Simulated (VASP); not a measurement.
# Ba8LiF16 (a cell with a defect) in VASP: single point with PBE

Aim: the single point of Ba8LiF16 (a cell with a defect) with PBE.

Everything below comes from runs of VASP 6.6.1. Logs are shortened: lines on timing, memory, paths and dates and some standing lists are left out, and cuts for length are marked.

## Step 1: The cell of the first run

The cell holds a defect, 25 atoms: a = 8.831 Å, b = 8.831 Å, c = 8.831 Å, α = 60.00°, β = 60.00°, γ = 60.00°.

## Step 2: Single point, PBE

Contents of INCAR:

```
SYSTEM = Ba8LiF16
ALGO = Normal ; EDIFF = 1E-6
ENCUT = 650 ; GGA = PE
GGA_COMPAT = .FALSE. ; ISIF = 2
ISMEAR = 0 ; LASPH = .TRUE.
LCHARG = .TRUE. ; LELF = .TRUE.
LREAL = .FALSE. ; LVHAR = .TRUE.
LWAVE = .FALSE. ; NBANDS = 116
NELECT = 194.0 ; NELM = 120
PREC = Accurate ; SIGMA = 0.02
```

Contents of KPOINTS:

```
k-points
0
G
  2 2 2
  0 0 0
```

Contents of POSCAR:

```
Ba8LiF16
1.0
   -6.2447829682      6.2447829682      0.0000000000
   -6.2447829682      0.0000000000      6.2447829682
    0.0000000000      6.2447829682      6.2447829682
Ba F Li
8 16 1
Direct
    1.0198059776      0.4789748523      0.0210780744
    0.4971170361      0.4981825655      0.0018487432
    1.0002799187     -0.0003121005      0.0009340597
    1.0027787246      0.4967809956      0.4955381982
    0.4949537103      0.0046021615      0.0032983532
    0.5010225361      0.4989989269      0.5004474961
    1.0052207630      0.0076653585      0.4924032614
    0.4989885182      0.0007226832      0.4993183936
    0.8723774754      0.8712166664      0.3864691555
    0.3757998496      0.8677934089      0.3760812044
    0.8685662941      0.3762135549      0.3793132623
    0.8646440601      0.8545295372      0.8623836132
    0.3756140945      0.3799207294      0.3764037136
    0.3806324434      0.8732098502      0.8735496538
    0.8668769640      0.4131020266      0.8653012487
    0.3786615183      0.3761554264      0.8687142576
    0.6457250029      0.6351571416      0.0857801629
    0.1236131830      0.6310433077      0.1240409001
    0.6314562123      0.1237642691      0.1203446147
    0.6274423819      0.6265289795      0.6269305947
    0.1240923030      0.1207783367      0.1239453003
    0.0804131229      0.6380587637      0.6460814604
    0.6301843507      0.1131670234      0.6290110513
    0.1198498817      0.1240818943      0.6318486199
    0.8114863280      0.7102352512      0.7902678164
```

Potentials or basis: VASP PAW PBE potentials, release 64 (Ba_sv, F, Li_sv).

Started as:

```
> cat potpaw_PBE.64/Ba_sv/POTCAR potpaw_PBE.64/F/POTCAR potpaw_PBE.64/Li_sv/POTCAR > POTCAR
> mpirun -np 1 vasp_std > vasp.out
```

OUTCAR:

```text
SYSTEM = Ba8LiF16
   EDIFF = 1E-6
   ENCUT = 650
   GGA = PE
   ISIF = 2
   ISMEAR = 0
   LASPH = .TRUE.
   LREAL = .FALSE.
   NELECT = 194.0
   NELM = 120
   PREC = Accurate

 ion  position               nearest neighbor table
   1  0.020  0.479  0.021-  21 2.59  11 2.59  18 2.60  16 2.60  17 2.74  15 2.74  25 2.75  22 2.75
                            12 2.75   7 4.16   5 4.20   4 4.20   2 4.22   6 4.41   3 4.41   3 4.43
   2  0.497  0.498  0.002-  17 2.68  15 2.68  18 2.69  16 2.69  19 2.70  13 2.70  20 2.70  14 2.71
                            25 3.35   1 4.22   5 4.36   4 4.36   8 4.39   6 4.41   3 4.41   3 4.42
   3  0.000  1.000  0.001-  21 2.65  18 2.66  19 2.66  24 2.66  14 2.74   9 2.78  15 2.98  12 3.02
                             7 4.40   5 4.40   4 4.41   2 4.41   8 4.41   1 4.41   8 4.42   2 4.42
   4  0.003  0.497  0.496-  11 2.68  18 2.68  15 2.68  22 2.69  24 2.69  13 2.69   9 2.70  20 2.71
                            25 3.24   1 4.20   7 4.32   2 4.36   8 4.38   6 4.40   3 4.41   3 4.43
   5  0.495  0.005  0.003-  21 2.68  16 2.68  17 2.68  12 2.69  19 2.69  10 2.69  23 2.70  14 2.71
                            25 3.24   1 4.20   7 4.32   2 4.36   8 4.38   3 4.40   6 4.40   6 4.43
   6  0.501  0.499  0.500-  11 2.65  16 2.66  13 2.66  10 2.66  20 2.74  23 2.78  17 2.99  22 3.03
                             7 4.40   4 4.40   5 4.40   2 4.41   1 4.41   8 4.41   8 4.42   2 4.42
   7  0.005  0.008  0.492-  21 2.66  11 2.66  24 2.67  10 2.68  22 2.69  12 2.69  23 2.71   9 2.71
                            25 3.14   1 4.16   5 4.32   4 4.32   8 4.36   6 4.40   3 4.40   3 4.43
   8  0.499  0.001  0.499-  23 2.69   9 2.69  20 2.70  14 2.70  19 2.73  24 2.73  13 2.73  10 2.74
                             7 4.36   5 4.38   4 4.38   2 4.39   3 4.41   6 4.41   6 4.42   3 4.42
   9  0.872  0.871  0.386-   8 2.69   4 2.70   7 2.71   3 2.78
  10  0.376  0.868  0.376-   6 2.66   7 2.68   5 2.69   8 2.74
  11  0.869  0.376  0.379-   1 2.59   6 2.65   7 2.66   4 2.68
  12  0.865  0.855  0.862-  25 1.99   5 2.69   7 2.69   1 2.75   3 3.02
  13  0.376  0.380  0.376-   6 2.66   4 2.69   2 2.70   8 2.73
  14  0.381  0.873  0.874-   8 2.70   2 2.71   5 2.71   3 2.74
  15  0.867  0.413  0.865-  25 2.21   2 2.68   4 2.68   1 2.74   3 2.98
  16  0.379  0.376  0.869-   1 2.60   6 2.66   5 2.68   2 2.69
  17  0.646  0.635  0.086-  25 2.19   2 2.68   5 2.68   1 2.74   6 2.99
  18  0.124  0.631  0.124-   1 2.60   3 2.66   4 2.68   2 2.69
  19  0.631  0.124  0.120-   3 2.66   5 2.69   2 2.70   8 2.73
  20  0.627  0.627  0.627-   8 2.70   2 2.70   4 2.71   6 2.74
  21  0.124  0.121  0.124-   1 2.59   3 2.65   7 2.66   5 2.68
  22  0.080  0.638  0.646-  25 1.99   4 2.69   7 2.69   1 2.75   6 3.03
  23  0.630  0.113  0.629-   8 2.69   5 2.70   7 2.71   6 2.78
  24  0.120  0.124  0.632-   3 2.66   7 2.67   4 2.69   8 2.73
  25  0.811  0.710  0.790-  22 1.99  12 1.99  17 2.19  15 2.21   1 2.75   7 3.14   5 3.24   4 3.24
                             2 3.35

  LATTYP: Found a face centered cubic cell.
 ALAT       =    12.4895659364

  Lattice vectors:

 A1 = (  -6.2447829682,   6.2447829682,   0.0000000000)
 A2 = (  -6.2447829682,   0.0000000000,   6.2447829682)
 A3 = (   0.0000000000,   6.2447829682,   6.2447829682)

Analysis of symmetry for initial positions (statically):
[... 172 lines left out ...]
   IMIX   =      4    mixing-type and parameters
     AMIX     =   0.40;   BMIX     =  1.00
     AMIX_MAG =   1.60;   BMIX_MAG =  1.00
  volume/ion in A,a.u.               =      19.48       131.47
  Fermi-wavevector in a.u.,A,eV,Ry     =   1.204522  2.276216 19.740328  1.450873
  Thomas-Fermi vector in A             =   2.340245
   LORBIT       =      0    0 simple, 1 ext, 2 COOP (PROOUT), +10 PAW based schemes
   GGA     = PE    functional components
   LHFCALC =     F    Hartree Fock is set to
   AEXX    =    0.0000 exact exchange contribution
   IVDW    =     0    specifies the selected vdW correction
   LEPSILON=     F    determine dielectric tensor
   LRPA    =     F    only Hartree local field effects (RPA)
 non-spin polarized calculation
 Gauss-broadening in eV      SIGMA  =   0.02
  energy-cutoff  :      650.00
  volume of cell :      487.06
 maximum number of plane-waves:     18366
 NGX is ok and might be reduce to    80
   NGX = 37   NGY = 37   NGZ = 37

 number of electron     193.9999995 magnetization

 Free energy of the ion-electron system (eV)
  ---------------------------------------------------
  ext. energy  EPLUGINS =         0.00000000
  ---------------------------------------------------
  free energy    TOTEN  =      -141.27635974 eV

  energy without entropy =     -141.27635974  energy(sigma->0) =     -141.27635974

 E-fermi :  -1.6830     XC(G=0):  -8.6443

 val. band max:       -1.9035565295   @ k =   0.0000   0.5000   0.5000
 cond. band min:       4.5801351403   @ k =   0.0000   0.0000   0.0000
 fundamental gap:      6.4836916699
 Fermi energy:        -1.6829951502

 k-point     1 :       0.0000    0.0000    0.0000
  band No.  band energies     occupation
      1     -44.9149      2.00000
      2     -25.1922      2.00000
      3     -25.1223      2.00000
      4     -25.0174      2.00000
      5     -24.8818      2.00000
      6     -24.8418      2.00000
[... 885 lines left out ...]
    108       6.9478      0.00000
    109       7.0190      0.00000
 [bands above 109 left out]

------------------------ aborting loop because EDIFF is reached ----------------------------------------

  FORCE on cell =-STRESS in cart. coord.  units (eV):
  Direction    XX          YY          ZZ          XY          YZ          ZX
  --------------------------------------------------------------------------------------
  -------------------------------------------------------------------------------------
  Total       -0.2513369      1.2713326     -0.2523284      0.0561786     -0.0093016      0.0038470
  in kB       -0.8267700      4.1820356     -0.8300318      0.1847989     -0.0305976      0.0126546
  external PRESSURE =       0.8417446 kB  Pullay stress =       0.0000000 kB

 VOLUME and BASIS-vectors are now :
 -----------------------------------------------------------------------------
  energy-cutoff  :      650.00
  volume of cell :      487.06
      direct lattice vectors                 reciprocal lattice vectors
    -6.244782968  6.244782968  0.000000000    -0.080066834  0.080066834 -0.080066834
    -6.244782968  0.000000000  6.244782968    -0.080066834 -0.080066834  0.080066834
     0.000000000  6.244782968  6.244782968     0.080066834  0.080066834  0.080066834

 POSITION                                       TOTAL-FORCE (eV/Angst)
 -----------------------------------------------------------------------------------
     -3.11478      0.25531      3.12272         0.002867      0.017367     -0.001287
     -6.21543      3.11593      3.12259         0.023651     -0.009689     -0.000297
     -6.24458      0.00758      6.24867         0.006497     -0.025371     -0.000670
     -3.11964      3.11188      6.19682        -0.001520     -0.005657     -0.019062
     -3.11962      3.11148      0.04934        -0.001285     -0.006585      0.022587
     -6.24492      6.25396      6.24133         0.007012     -0.025041      0.001694
[... 17 lines left out ...]
     -1.52330      4.69419      4.72062        -0.009077     -0.003956     -0.000775
     -9.50282     10.00261      9.37032         0.085686      0.083943      0.004077
 -----------------------------------------------------------------------------------
    total drift:                               -0.000370     -0.000450      0.000105

  FREE ENERGIE OF THE ION-ELECTRON SYSTEM (eV)
  ---------------------------------------------------
  free  energy   TOTEN  =      -141.2763597357 eV

  energy  without entropy=     -141.2763597357  energy(sigma->0) =     -141.27635974
```

stdout:

```text
POSCAR found type information on POSCAR BaF Li
 POSCAR found :  3 types and      25 ions
 scaLAPACK will be used
 -----------------------------------------------------------------------------
|                                                                             |
|                                                                             |
|     You have a (more or less) 'large supercell' and for larger cells it     |
|     might be more efficient to use real-space projection operators.         |
|     Therefore, try LREAL= Auto in the INCAR file.                           |
|     Mind: For very accurate calculation, you might also keep the            |
|     reciprocal projection scheme (i.e. LREAL=.FALSE.).                      |
|                                                                             |
 -----------------------------------------------------------------------------

 LDA part: xc-table for (Slater+PW92), standard interpolation
 POSCAR, INCAR and KPOINTS ok, starting setup
 FFT: planning ... GRIDC
 FFT: planning ... GRID_SOFT
 FFT: planning ... GRID
 WAVECAR not read
 entering main loop
 the old and the new charge density differ
 old charge density:   195.00000 new  194.00000
    0.237E+01
```

Run time: 19 min. Hardware: 1 thread of Intel Xeon Platinum 8488C (Sapphire Rapids), shared host; peak memory 1.2 GiB.

Results:

```yaml
Free_energy: -141.2764 eV
Largest_force: 0.120 eV/Å
```

Forces in eV/Å, atoms in the order of the input:
```
Ba   0.003  0.017 -0.001
Ba   0.024 -0.010  0.000
Ba   0.006 -0.025 -0.001
Ba  -0.002 -0.006 -0.019
Ba  -0.001 -0.007  0.023
Ba   0.007 -0.025  0.002
Ba   0.002 -0.004 -0.001
Ba   0.000 -0.028  0.000
F   -0.023 -0.027 -0.024
F   -0.010 -0.005  0.001
F    0.018  0.006  0.024
F    0.003  0.022  0.001
F    0.000 -0.009 -0.008
F    0.004 -0.004  0.003
F   -0.027  0.006  0.023
F   -0.026  0.013 -0.022
F   -0.030  0.004 -0.026
F   -0.027  0.012  0.022
F    0.000 -0.009  0.007
F    0.004 -0.005 -0.003
F    0.018  0.007 -0.025
F    0.003  0.023 -0.003
F   -0.023 -0.027  0.024
F   -0.009 -0.004 -0.001
Li   0.086  0.084  0.004
```

Levels at points of the mesh, in eV from the Fermi level:
```tsv
k point	band 94	band 95	band 96	band 97	band 98	band 99	band 100	band 101
(0.00, 0.00, 0.00)	-0.33	-0.33	-0.32	-0.31	6.26	6.79	6.83	6.84
(0.50, 0.00, 0.00)	-0.33	-0.31	-0.30	-0.29	6.86	7.27	7.33	7.37
(0.00, 0.50, 0.00)	-0.33	-0.31	-0.31	-0.30	6.85	7.28	7.34	7.38
(0.00, 0.00, 0.50)	-0.33	-0.31	-0.31	-0.30	6.85	7.28	7.34	7.37
(0.50, 0.50, 0.50)	-0.33	-0.31	-0.30	-0.29	6.86	7.27	7.32	7.38
(0.50, 0.50, 0.00)	-0.30	-0.28	-0.24	-0.22	6.92	7.16	7.33	7.38
(0.00, 0.50, 0.50)	-0.30	-0.28	-0.24	-0.22	6.93	7.16	7.33	7.38
(0.50, 0.00, 0.50)	-0.32	-0.30	-0.23	-0.23	6.73	7.15	7.36	7.45
```

Caveat: the k points lie up to 0.44 Å⁻¹ apart; the cell carries a net charge on a neutralising background, which shifts energy and pressure; the cell is charged against a uniform background, so pressure and absolute levels hang on convention; spin-orbit coupling is left out, which moves the levels of the heavy elements.
